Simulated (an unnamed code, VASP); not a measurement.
# Hf3N4 (Pnma) in two plane-wave programs, part 3 of 3

Aim: how closely do two programs agree when they are given the same cell, functional and k mesh? Of the first pair: The structure shown is the start of the unnamed-code relaxation below; VASP solves that cell, so the two are compared at the walk's first step.

VASP 6.6.1 and the unnamed code.

So far. Step 4 (Side by side): The forces differ by 20 meV/Å r.m.s., which is 38.5 % of the r.m.s. force of 0.051 eV/Å (both taken over all components). Step 5 (unnamed code: relaxation, PBEsol): This is the run of step 2 again, met here at its other cell.

### 6. VASP: single point, PBEsol, relaxed cell, pair 2

Level of this step: PBEsol; plane waves and PAW (Hf_pv, N) (VASP).

The same cell, functional, mesh and smearing now go to VASP, with its own data sets.

File INCAR:

```
SYSTEM = Hf3N4
PREC = Accurate
ENCUT = 600
EDIFF = 1E-06
NELM = 120
ISMEAR = -1
SIGMA = 0.01
LREAL = .FALSE.
ALGO = Normal
GGA = PS
NBANDS = 120
LASPH = .TRUE.
LORBIT = 11
LWAVE = .FALSE.
LCHARG = .FALSE.
ISIF = 2
GGA_COMPAT = .FALSE.
EFERMI = MIDGAP
KPAR = 4
```

File POSCAR:

```
Hf3N4
1.0
    9.6907135583      0.0000000000      0.0000000000
    0.0000000000      3.2229574656      0.0000000000
    0.0000000000      0.0000000000     10.6550401056
Hf N
12 16
Direct
    0.0694380228      0.7500000000      0.8761764044
    0.1076225492      0.7500000000      0.4071991878
    0.2283983018      0.7500000000      0.1476602347
    0.2716016982      0.2500000000      0.6476602347
    0.3923774508      0.2500000000      0.9071991878
    0.4305619772      0.2500000000      0.3761764044
    0.5694380228      0.7500000000      0.6238235956
    0.6076225492      0.7500000000      0.0928008122
    0.7283983018      0.7500000000      0.3523397653
    0.7716016982      0.2500000000      0.8523397653
    0.8923774508      0.2500000000      0.5928008122
    0.9305619772      0.2500000000      0.1238235956
    0.0069068160      0.7500000000      0.2253344702
    0.1028508240      0.2500000000      0.5303353634
    0.1425790513      0.2500000000      0.0180837773
    0.2367338549      0.2500000000      0.2865098251
    0.2632661451      0.7500000000      0.7865098251
    0.3574209487      0.7500000000      0.5180837773
    0.3971491760      0.7500000000      0.0303353634
    0.4930931840      0.2500000000      0.7253344702
    0.5069068160      0.7500000000      0.2746655298
    0.6028508240      0.2500000000      0.9696646366
    0.6425790513      0.2500000000      0.4819162227
    0.7367338549      0.2500000000      0.2134901749
    0.7632661451      0.7500000000      0.7134901749
    0.8574209487      0.7500000000      0.9819162227
    0.8971491760      0.7500000000      0.4696646366
    0.9930931840      0.2500000000      0.7746655298
```

File KPOINTS:

```
Automatic mesh
0
Gamma
3 8 3
0 0 0
```

PAW data sets: Hf_pv and N (PBE family, release 64).

Run with:

```console
> mpirun -np 4 vasp_std
```

Log:

```text
[banner, memory and clock lines left out]
running    4 mpi-ranks, on    1 nodes
[...]
[... a notice as in an earlier step ...]

 [... a notice as in an earlier step ...]

 LDA part: xc-table for (Slater+PW92), standard interpolation
 POSCAR, INCAR and KPOINTS ok, starting setup
[...]
entering main loop
       N       E                     dE             d eps       ncg     rms          rms(c)
DAV:   1     0.130917931409E+04    0.13092E+04   -0.11951E+05  4800   0.185E+03
DAV:   2    -0.241549804016E+03   -0.15507E+04   -0.14856E+04  5736   0.476E+02
DAV:   3    -0.364658992721E+03   -0.12311E+03   -0.12193E+03  5680   0.112E+02
DAV:   4    -0.367411872511E+03   -0.27529E+01   -0.27404E+01  5624   0.182E+01
[...]
DAV:  15    -0.314092602764E+03    0.44675E-05   -0.13362E-05  5096   0.143E-02    0.525E-02
DAV:  16    -0.314092598336E+03    0.44271E-05   -0.13536E-05  5872   0.139E-02    0.292E-02
DAV:  17    -0.314092599017E+03   -0.68035E-06   -0.36088E-06  3968   0.647E-03
   1 F= -.31409260E+03 E0= -.31409260E+03  d E =-.668602E-22
```

Parts of OUTCAR (step 6):

```text
  Total       -4.2486146     -4.2489244     -4.2948080      0.0000000      0.0000000      0.0000000
  in kB      -20.4546712    -20.4561627    -20.6770661      0.0000000      0.0000000      0.0000000
  external PRESSURE =     -20.5293000 kB  Pullay stress =       0.0000000 kB

 POSITION                                       TOTAL-FORCE (eV/Angst)
 -----------------------------------------------------------------------------------
      0.67290      2.41722      9.33569        -0.008371      0.000000     -0.016562
      1.04294      2.41722      4.33872        -0.046881     -0.000000      0.026095
      2.21334      2.41722      1.57333        -0.027806     -0.000000      0.011528
      2.63201      0.80574      6.90085         0.027806     -0.000000      0.011528
      3.80242      0.80574      9.66624         0.046881      0.000000      0.026095
      4.17245      0.80574      4.00817         0.008371      0.000000     -0.016562
      5.51826      2.41722      6.64687        -0.008371     -0.000000      0.016562
      5.88830      2.41722      0.98880        -0.046881     -0.000000     -0.026095
      7.05870      2.41722      3.75419        -0.027806     -0.000000     -0.011528
      7.47737      0.80574      9.08171         0.027806     -0.000000     -0.011528
      8.64777      0.80574      6.31632         0.046881     -0.000000     -0.026095
      9.01781      0.80574      1.31935         0.008371      0.000000      0.016562
      0.06693      2.41722      2.40095         0.022207      0.000000     -0.041196
      0.99670      0.80574      5.65074        -0.000363     -0.000000     -0.023965
[...]
-----------------------------------------------------------------------------------
    total drift:                                0.000000      0.000000      0.000000

  FREE ENERGIE OF THE ION-ELECTRON SYSTEM (eV)
  ---------------------------------------------------
  free  energy   TOTEN  =      -314.0925990168 eV

  energy  without entropy=     -314.0925990168  energy(sigma->0) =     -314.09259902

[... 1 part as in an earlier step ...]

[... 2 further parts left out ...]
[key lines of the parts left out:]
E-fermi :   5.8269
```

The run ends at a pressure of -2.05 GPa, with forces up to 0.054 eV/Å.

### 7. Comparison

What differs besides the data sets and the points named for the pairs above, as far as they apply: the data sets hold 392 valence electrons in the unnamed code (on its default PAW (the set named soft_2) files) and 200 in VASP; the cutoff is 420 eV in the unnamed code and 600 eV in VASP; the unnamed code's pressure holds a Pulay correction, VASP's none. Total energies have different zeros and are not compared.

The two programs side by side:

| quantity | unnamed code | VASP | difference |
| --- | --- | --- | --- |
| pressure (GPa) | 0.00 | -2.05 | +2.05 |
| gap on the k mesh (eV) | 0.920 | 0.934 | -0.014 |

The largest component of a force difference here is 47 meV/Å. A gap on the mesh is an upper bound, since the band edges may lie between its points; neither run holds spin-orbit coupling, which can move the band edges of a compound of Hf.

### 8. Outcome

```
r.m.s. force difference (single point, PBEsol, start cell, pair 1)   : 20 meV/Å
r.m.s. force difference (single point, PBEsol, relaxed cell, pair 2) : 20 meV/Å
difference in pressure (single point, PBEsol, relaxed cell, pair 2)  : 2.1 GPa
```

What this shows: The difference in pressure is 2.1 GPa (single point, PBEsol, relaxed cell, pair 2), beyond the 1 GPa picked in this series as the mark of a large difference. The data sets hold unlike numbers of valence electrons (392 in the unnamed code and 200 in VASP), so part of the differences may come from the potentials. What causes the difference of the single point, PBEsol, start cell, pair 1 pair stays open here. By the marks of this series, far apart in the single point, PBEsol, relaxed cell, pair 2 pair: the r.m.s. force difference, 20 meV/Å and the difference in pressure, 2.1 GPa. What causes the difference of the single point, PBEsol, relaxed cell, pair 2 pair stays open here. Such differences can come from data sets, numerical settings and the points named under the comparisons, not from the functional's error against experiment.

[Lines on the potential files, build, host, timing and source positions are cut from VASP's logs without a mark.]

[Logs are printed without paths, hosts, clocks, repeated set-up lines and the standing remarks that a program may print on its own settings, such as how far it seeks lower states.]

[Hosts, paths, dates, database ids (printed as entryN), source tags and the programs' standing remarks are cut or masked in the printed files.]

[VASP runs that did not converge can be left out without a line of their own.]
